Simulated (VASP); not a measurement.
# CdPt (P4/mmm) in VASP: a series of runs

CdPt is run at these levels: r2SCAN; tasks: single point.

Everything below comes from runs of VASP 6.6.1. Logs are shortened: lines on timing, memory, paths and dates and some standing lists are left out, and cuts for length are marked.

## 1. The cell of the first run

Symmetry: P4/mmm, No. 123, tetragonal system. The conventional cell has a = 2.985 Å, b = 2.985 Å, c = 3.846 Å, α = 90.00°, β = 90.00°, γ = 90.00°. Cd (site symmetry 4/mmm) has 8 Pt at 2.86 Å and 6 Cd at 2.99 to 3.85 Å within 3.9 Å. Within 3.9 Å of Pt (site symmetry 4/mmm) lie 8 Cd at 2.86 Å and 6 Pt at 2.99 to 3.85 Å.

## 2. Single point, r2SCAN

Contents of POSCAR:

```
CdPt
1.0
    2.9854560000      0.0000000000      0.0000000000
    0.0000000000      2.9854560000      0.0000000000
    0.0000000000      0.0000000000      3.8460530000
Cd Pt
1 1
Direct
    0.0000000000      0.0000000000      0.0000000000
    0.5000000000      0.5000000000      0.5000000000
```

Contents of INCAR.step1:

```
SYSTEM = CdPt
  PREC = Accurate
  ENCUT = 520
  ISMEAR = 1
  SIGMA = 0.1
  LREAL = .False.
  LASPH = .True.
  NELM = 100
  NBANDS = 18
  GGA = PE
  ALGO = Normal
  EDIFF = 1E-4
  LWAVE = .True.
  LCHARG = .False.
```

Contents of INCAR.step2:

```
SYSTEM = CdPt
  PREC = Accurate
  ENCUT = 520
  EDIFF = 1E-7
  ISMEAR = 1
  SIGMA = 0.1
  LREAL = .False.
  LASPH = .True.
  NELM = 100
  ALGO = Normal
  ISIF = 2
  LWAVE = .False.
  LCHARG = .True.
  METAGGA = R2SCAN
  LMIXTAU = .True.
  LELF = .True.
  LVHAR = .True.
  NBANDS = 18
  ISTART = 1
```

Contents of KPOINTS:

```
regular mesh
0
Gamma
  8 8 6
  0 0 0
```

Potentials or basis: VASP PAW PBE potentials, release 64 (Cd, Pt).

Run with:

```
$ cat potpaw_PBE.64/Cd/POTCAR potpaw_PBE.64/Pt/POTCAR > POTCAR
$ cp INCAR.step1 INCAR
$ mpirun -np 1 vasp_std > vasp.out
$ cp INCAR.step2 INCAR
$ mpirun -np 1 vasp_std > vasp.out
```

OUTCAR:

```text
SYSTEM = CdPt
   PREC = Accurate
   ENCUT = 520
   EDIFF = 1E-7
   ISMEAR = 1
   LREAL = .False.
   LASPH = .True.
   NELM = 100
   ISIF = 2
   METAGGA = R2SCAN
   ISTART = 1

 ion  position               nearest neighbor table
   1  0.000  0.000  0.000-   2 2.86   2 2.86   2 2.86   2 2.86   2 2.86   2 2.86   2 2.86   2 2.86

   2  0.500  0.500  0.500-   1 2.86   1 2.86   1 2.86   1 2.86   1 2.86   1 2.86   1 2.86   1 2.86

  LATTYP: Found a simple tetragonal cell.
 ALAT       =     2.9854560000
 C/A-ratio  =     1.2882631665

  Lattice vectors:

 A1 = (   2.9854560000,   0.0000000000,   0.0000000000)
 A2 = (   0.0000000000,   2.9854560000,   0.0000000000)
 A3 = (   0.0000000000,   0.0000000000,   3.8460530000)

Analysis of symmetry for initial positions (statically):
=====================================================================
 Subroutine PRICEL returns:
 Original cell was already a primitive cell.

 Routine SETGRP: Setting up the symmetry group for a
 simple tetragonal supercell.

 Subroutine GETGRP returns: Found 16 space group operations
 (whereof 16 operations were pure point group operations)
 out of a pool of 16 trial point group operations.

The static configuration has the point symmetry D_4h.

Analysis of symmetry for dynamics (positions and initial velocities):
=====================================================================
 Subroutine PRICEL returns:
 Original cell was already a primitive cell.

 Routine SETGRP: Setting up the symmetry group for a
 simple tetragonal supercell.

 Subroutine GETGRP returns: Found 16 space group operations
 (whereof 16 operations were pure point group operations)
 out of a pool of 16 trial point group operations.

The dynamic configuration has the point symmetry D_4h.

 Subroutine INISYM returns: Found 16 space group operations
 (whereof 16 operations are pure point group operations),
 and found     1 'primitive' translations

----------------------------------------------------------------------------------------

                                     Primitive cell

  volume of cell :      34.2797

  direct lattice vectors                    reciprocal lattice vectors
     2.985456000  0.000000000  0.000000000     0.334957206  0.000000000  0.000000000
     0.000000000  2.985456000  0.000000000     0.000000000  0.334957206  0.000000000
     0.000000000  0.000000000  3.846053000     0.000000000  0.000000000  0.260006817

  length of vectors
     2.985456000  2.985456000  3.846053000     0.334957206  0.334957206  0.260006817

  position of ions in fractional coordinates (direct lattice)
     0.000000000  0.000000000  0.000000000
     0.500000000  0.500000000  0.500000000

  ion indices of the primitive-cell ions
   primitive index   ion index
                 1           1
                 2           2

----------------------------------------------------------------------------------------

 KPOINTS: regular mesh

Automatic generation of k-mesh.
 Grid dimensions read from file:
 generate k-points for:    8    8    6

 Generating k-lattice:

  Cartesian coordinates                     Fractional coordinates (reciprocal lattice)
     0.041869651  0.000000000  0.000000000     0.125000000  0.000000000  0.000000000
     0.000000000  0.041869651  0.000000000     0.000000000  0.125000000  0.000000000
     0.000000000  0.000000000  0.043334470     0.000000000  0.000000000  0.166666667

  Length of vectors
     0.041869651  0.041869651  0.043334470

  Shift w.r.t. Gamma in fractional coordinates (k-lattice)
     0.000000000  0.000000000  0.000000000

 Subroutine IBZKPT returns following result:
 ===========================================

 Found     60 irreducible k-points:

 Following reciprocal coordinates:
            Coordinates               Weight
  0.000000  0.000000  0.000000      1.000000
  0.125000  0.000000  0.000000      4.000000
  0.250000  0.000000  0.000000      4.000000
  0.375000  0.000000  0.000000      4.000000
  0.500000  0.000000  0.000000      2.000000
  0.125000  0.125000  0.000000      4.000000
[... 16 lines left out ...]
  0.375000  0.125000  0.166667     16.000000
  0.500000  0.125000  0.166667      8.000000
 [... further k-points ...]
   k-points           NKPTS =     60   k-points in BZ     NKDIM =     60   number of bands    NBANDS=     18
   number of dos      NEDOS =    301   number of ions     NIONS =      2
   total plane-waves  NPLWV =  17280
   dimension x,y,z NGX =    24 NGY =   24 NGZ =   30
   dimension x,y,z NGXF=    48 NGYF=   48 NGZF=   60
   ions per type =               1   1
   NGX,Y,Z   is equivalent  to a cutoff of  13.36, 13.36, 12.97 a.u.
   NGXF,Y,Z  is equivalent  to a cutoff of  26.73, 26.73, 25.94 a.u.
 SYSTEM =  CdPt
   PREC   = accura    normal or accurate (medium, high low for compatibility)
   ISTART =      1    job   : 0-new  1-cont  2-samecut
   ICHARG =      0    charge: 1-file 2-atom 10-const
   ISPIN  =      1    spin polarized calculation?
   LNONCOLLINEAR =      F non collinear calculations
   LSORBIT =      F    spin-orbit coupling
   LASPH  =      T    aspherical Exc in radial PAW
   ENCUT  =  520.0 eV  38.22 Ry    6.18 a.u.   5.55  5.55  7.15*2*pi/ulx,y,z
   NELM   =    100;   NELMIN=  2; NELMDL=  0     # of ELM steps
   EDIFF  = 0.1E-06   stopping-criterion for ELM
   LREAL  =      F    real-space projection
   EDIFFG = 0.1E-05   stopping-criterion for IOM
   NSW    =      0    number of steps for IOM
   IBRION =     -1    ionic relax: 0-MD 1-quasi-New 2-CG
   NFREE  =      0    steps in history (QN), initial steepest desc. (CG)
   ISIF   =      2    stress and relaxation
   ISYM   =      2    0-nonsym 1-usesym 2-fastsym
   POTIM  = 0.5000    time-step for ionic-motion
   TEBEG  =    0.0;   TEEND  =   0.0 temperature during run
   PSTRESS=    0.0 pullay stress
   NELECT =      22.0000    total number of electrons
   NUPDOWN=      -1.0000    fix difference up-down
   EMIN   =  10.00;   EMAX   =-10.00  energy-range for DOS
   EFERMI =   0.00;   METHOD = LEGACY
   ISMEAR =     1;   SIGMA  =   0.10  broadening in eV -4-tet -1-fermi 0-gaus
   EFERMI_NEDOS =   21; number of points for ismear=-14 and -15
   IALGO  =     38    algorithm
   IMIX   =      4    mixing-type and parameters
     AMIX     =   0.40;   BMIX     =  1.00
     AMIX_MAG =   1.60;   BMIX_MAG =  1.00
  volume/ion in A,a.u.               =      17.14       115.67
  Fermi-wavevector in a.u.,A,eV,Ry     =   1.412115  2.668511 27.130968  1.994070
  Thomas-Fermi vector in A             =   2.533897
   LORBIT       =      0    0 simple, 1 ext, 2 COOP (PROOUT), +10 PAW based schemes
   METAGGA = R2SCAN    functional components
   LHFCALC =     F    Hartree Fock is set to
   AEXX    =    0.0000 exact exchange contribution
   IVDW    =     0    specifies the selected vdW correction
   LEPSILON=     F    determine dielectric tensor
   LRPA    =     F    only Hartree local field effects (RPA)
 non-spin polarized calculation
 Methfessel and Paxton  Order N= 1 SIGMA  =   0.10
  energy-cutoff  :      520.00
  volume of cell :       34.28
 maximum number of plane-waves:       942
 NGX is ok and might be reduce to    24
   NGX = 11   NGY = 11   NGZ = 15

 number of electron      22.0000004 magnetization

 Free energy of the ion-electron system (eV)
  ---------------------------------------------------
  ext. energy  EPLUGINS =         0.00000000
  ---------------------------------------------------
  free energy    TOTEN  =       -72.36353605 eV

  energy without entropy =      -72.36190363  energy(sigma->0) =      -72.36299191

 E-fermi :   6.3752     XC(G=0): -13.4213

 val. band max:        6.3616660154   @ k =   0.5000   0.1250   0.5000
 cond. band min:       6.3830714365   @ k =   0.3750   0.2500   0.5000
 fundamental gap:      0.0214054211
 Fermi energy:         6.3752273286

 k-point     1 :       0.0000    0.0000    0.0000
  band No.  band energies     occupation
      1      -3.4617      2.00000
      2      -3.3545      2.00000
      3      -3.1517      2.00000
      4      -2.3204      2.00000
      5      -2.3204      2.00000
      6      -2.0296      2.00000
[... 10 lines left out ...]
     17      22.4420      0.00000
     18      22.6728      0.00000

 k-point     2 :       0.1250    0.0000    0.0000
  band No.  band energies     occupation
      1      -3.3775      2.00000
      2      -3.1052      2.00000
      3      -2.9501      2.00000
      4      -2.3951      2.00000
      5      -2.2924      2.00000
      6      -2.0910      2.00000
[... 10 lines left out ...]
     17      22.5778      0.00000
     18      24.6044      0.00000

 k-point     3 :       0.2500    0.0000    0.0000
  band No.  band energies     occupation
      1      -3.2256      2.00000
      2      -2.7789      2.00000
      3      -2.5701      2.00000
      4      -2.2360      2.00000
      5      -2.2236      2.00000
      6      -1.9800      2.00000
[... 10 lines left out ...]
     17      21.9669      0.00000
     18      23.5382      0.00000

 k-point     4 :       0.3750    0.0000    0.0000
  band No.  band energies     occupation
      1      -3.0938      2.00000
      2      -2.7383      2.00000
      3      -2.4572      2.00000
      4      -2.3767      2.00000
      5      -2.1530      2.00000
      6      -0.5430      2.00000
[... 375 lines left out ...]
      4      -2.3945      2.00000
      5      -2.3668      2.00000
      6      -1.1412      2.00000
[... 10 lines left out ...]
     17      22.6419      0.00000
     18      24.0453      0.00000

 k-point    23 :       0.3750    0.1250    0.1667
  band No.  band energies     occupation
      1      -2.9459      2.00000
      2      -2.9136      2.00000
      3      -2.5642      2.00000
      4      -2.3857      2.00000
      5      -2.3181      2.00000
      6       0.2293      2.00000
[... 10 lines left out ...]
     17      21.7487      0.00000
     18      22.5533      0.00000

 k-point    24 :       0.5000    0.1250    0.1667
  band No.  band energies     occupation
      1      -3.0129      2.00000
      2      -2.8800      2.00000
      3      -2.6293      2.00000
      4      -2.3517      2.00000
      5      -2.2327      2.00000
      6       1.3952      2.00000
[... 10 lines left out ...]
     17      20.1756      0.00000
     18      21.2470      0.00000

 [... further k-points ...]

------------------------ aborting loop because EDIFF is reached ----------------------------------------

  FORCE on cell =-STRESS in cart. coord.  units (eV):
  Direction    XX          YY          ZZ          XY          YZ          ZX
  --------------------------------------------------------------------------------------
  -------------------------------------------------------------------------------------
  Total       -0.0687560     -0.0687560      0.1556721      0.0000000     -0.0000000      0.0000000
  in kB       -3.2135470     -3.2135470      7.2758690      0.0000000     -0.0000000      0.0000000
  external PRESSURE =       0.2829250 kB  Pullay stress =       0.0000000 kB

 VOLUME and BASIS-vectors are now :
 -----------------------------------------------------------------------------
  energy-cutoff  :      520.00
  volume of cell :       34.28
      direct lattice vectors                 reciprocal lattice vectors
     2.985456000  0.000000000  0.000000000     0.334957206  0.000000000  0.000000000
     0.000000000  2.985456000  0.000000000     0.000000000  0.334957206  0.000000000
     0.000000000  0.000000000  3.846053000     0.000000000  0.000000000  0.260006817

 POSITION                                       TOTAL-FORCE (eV/Angst)
 -----------------------------------------------------------------------------------
      0.00000      0.00000      0.00000         0.000000      0.000000      0.000000
      1.49273      1.49273      1.92303         0.000000      0.000000      0.000000
 -----------------------------------------------------------------------------------
    total drift:                                0.000000      0.000000     -0.000000

  FREE ENERGIE OF THE ION-ELECTRON SYSTEM (eV)
  ---------------------------------------------------
  free  energy   TOTEN  =       -72.3635360507 eV

  energy  without entropy=      -72.3619036345  energy(sigma->0) =      -72.36299191
```

Run time: 79 s. Hardware: 1 thread of Oxide Virtual Turin-like, shared host; peak memory 0.15 GiB.

Results:

```
Free energy            : -72.3635 eV
Pressure               : 0.0 GPa
Band gap on the k mesh : zero (bands 11 and 12 overlap by 5.85 eV)
```

Levels at points of the mesh, in eV from the Fermi level:
```csv
k point,band 9,band 10,band 11,band 12,band 13,band 14
"(0.00, 0.00, 0.00)",-1.51,-1.51,-1.03,1.95,7.74,9.06
"(0.50, 0.00, 0.00)",-3.30,-2.43,-1.71,0.92,9.21,9.28
"(0.50, 0.50, 0.00)",-2.18,0.02,0.17,0.17,4.81,6.19
"(0.00, 0.00, 0.50)",-2.37,-2.22,-2.22,-1.11,14.03,14.10
"(0.50, 0.00, 0.50)",-1.54,-1.51,-1.44,-0.90,2.64,4.06
"(0.50, 0.50, 0.50)",-1.69,0.03,4.26,5.28,5.28,5.57
```

Caveat: the PAW data sets were made with another functional, which shifts forces and pressure a little; spin-orbit coupling is left out, which moves the levels of the heavy elements.

## 3. Single point, r2SCAN

This run uses another cell than the first one, of 17.57 Å³/atom.

Contents of POSCAR:

```
CdPt
1.0
    3.0101303090      0.0000000000      0.0000000000
    0.0000000000      3.0101303090      0.0000000000
    0.0000000000      0.0000000000      3.8778400035
Cd Pt
1 1
Direct
    0.0000000000      0.0000000000      0.0000000000
    0.5000000000      0.5000000000      0.5000000000
```

Contents of INCAR.step1:

```
SYSTEM = CdPt
PREC = Accurate
ENCUT = 520
ISMEAR = 1
SIGMA = 0.1
LREAL = .FALSE.
LASPH = .TRUE.
NELM = 80
NBANDS = 18
GGA = PE
ALGO = Normal
EDIFF = 1E-4
LWAVE = .TRUE.
LCHARG = .FALSE.
```

Contents of INCAR.step2:

```
SYSTEM = CdPt
PREC = Accurate
ENCUT = 520
EDIFF = 1E-6
ISMEAR = 1
SIGMA = 0.1
LREAL = .FALSE.
LASPH = .TRUE.
NELM = 80
ALGO = Normal
ISIF = 2
LWAVE = .FALSE.
LCHARG = .FALSE.
METAGGA = R2SCAN
LMIXTAU = .TRUE.
NBANDS = 18
ISTART = 1
```

Contents of KPOINTS:

```
Automatic mesh
0
G
  8 8 6
  0 0 0
```

Potentials or basis: VASP PAW PBE potentials, release 64 (Cd, Pt).

Run with:

```
$ cat potpaw_PBE.64/Cd/POTCAR potpaw_PBE.64/Pt/POTCAR > POTCAR
$ cp INCAR.step1 INCAR
$ mpirun -np 1 vasp_std > vasp.out
$ cp INCAR.step2 INCAR
$ mpirun -np 1 vasp_std > vasp.out
```

Run time: 1.8 min. Hardware: 1 thread of Oxide Virtual Turin-like, shared host; peak memory 0.15 GiB.

Results (log left out):

```yaml
Free_energy: -72.3538 eV
Pressure: -3.6 GPa
Band_gap_on_the_k_mesh: zero (bands 11 and 12 overlap by 5.69 eV)
```

Stress tensor (GPa, compression positive):
```
-3.82  0.00  0.00
 0.00 -3.82  0.00
 0.00  0.00 -3.12
```

Levels at points of the mesh, in eV from the Fermi level:
```
           k point  band 7  band 8  band 9  band 10  band 11  band 12  band 13  band 14  band 15  band 16
(0.00, 0.00, 0.00)   -4.02   -3.53   -1.48    -1.48    -1.00     1.97     7.50     8.97     8.97    15.79
(0.50, 0.00, 0.00)   -3.86   -3.71   -3.24    -2.34    -1.66     0.88     9.06     9.16    10.36    11.04
(0.50, 0.50, 0.00)   -2.29   -2.29   -2.14     0.02     0.24     0.24     4.65     5.97     9.91    10.87
(0.00, 0.00, 0.50)   -5.74   -4.25   -2.29    -2.14    -2.14    -1.08    13.90    13.91    13.91    13.99
(0.50, 0.00, 0.50)   -3.75   -1.90   -1.47    -1.44    -1.41    -0.80     2.53     3.90    14.60    14.92
(0.50, 0.50, 0.50)   -4.28   -4.28   -1.64     0.02     4.14     5.21     5.21     5.40     6.13     6.44
```

Caveat: the cell stands under tension; the PAW data sets were made with another functional, which shifts forces and pressure a little; spin-orbit coupling is left out, which moves the levels of the heavy elements.

## 4. Single point, r2SCAN

This run uses another cell than the first one, of 18.00 Å³/atom.

Contents of POSCAR:

```
CdPt
1.0
    3.0344066018      0.0000000000      0.0000000000
    0.0000000000      3.0344066018      0.0000000000
    0.0000000000      0.0000000000      3.9091142573
Cd Pt
1 1
Direct
    0.0000000000      0.0000000000      0.0000000000
    0.5000000000      0.5000000000      0.5000000000
```

INCAR.step1 is that of step 3.

INCAR.step2 is that of step 3.

KPOINTS is that of step 3.

Run with:

```
$ cat potpaw_PBE.64/Cd/POTCAR potpaw_PBE.64/Pt/POTCAR > POTCAR
$ cp INCAR.step1 INCAR
$ mpirun -np 1 vasp_std > vasp.out
$ cp INCAR.step2 INCAR
$ mpirun -np 1 vasp_std > vasp.out
```

It took 96 s on 1 thread of Oxide Virtual Turin-like, shared host; peak memory 0.15 GiB.

The run converged. Its results:

- Free energy: -72.3261 eV
- Pressure: -6.7 GPa
- Band gap on the k mesh: zero (bands 11 and 12 overlap by 5.52 eV)

Stress tensor (GPa, compression positive):
```
-6.81  0.00  0.00
 0.00 -6.81  0.00
 0.00  0.00 -6.44
```

Levels at points of the mesh, in eV from the Fermi level:
| k point | band 7 | band 8 | band 9 | band 10 | band 11 | band 12 | band 13 | band 14 | band 15 | band 16 |
| --- | --- | --- | --- | --- | --- | --- | --- | --- | --- | --- |
| (0.00, 0.00, 0.00) | -3.88 | -3.43 | -1.44 | -1.44 | -0.98 | 2.00 | 7.27 | 8.88 | 8.88 | 15.52 |
| (0.50, 0.00, 0.00) | -3.73 | -3.57 | -3.18 | -2.25 | -1.60 | 0.85 | 8.92 | 9.04 | 10.16 | 10.82 |
| (0.50, 0.50, 0.00) | -2.24 | -2.24 | -2.09 | 0.01 | 0.30 | 0.30 | 4.50 | 5.77 | 9.81 | 10.77 |
| (0.00, 0.00, 0.50) | -5.62 | -4.09 | -2.21 | -2.07 | -2.07 | -1.05 | 13.73 | 13.73 | 13.75 | 13.75 |
| (0.50, 0.00, 0.50) | -3.64 | -1.85 | -1.44 | -1.38 | -1.34 | -0.70 | 2.43 | 3.76 | 14.54 | 14.87 |
| (0.50, 0.50, 0.50) | -4.13 | -4.13 | -1.59 | 0.01 | 4.02 | 5.16 | 5.16 | 5.25 | 6.06 | 6.32 |

Caveat: the cell stands under tension; the PAW data sets were made with another functional, which shifts forces and pressure a little; spin-orbit coupling is left out, which moves the levels of the heavy elements.

[end of part 1 of 2]

The gap in the log of VASP goes by the Fermi energy; the results here count the filled bands.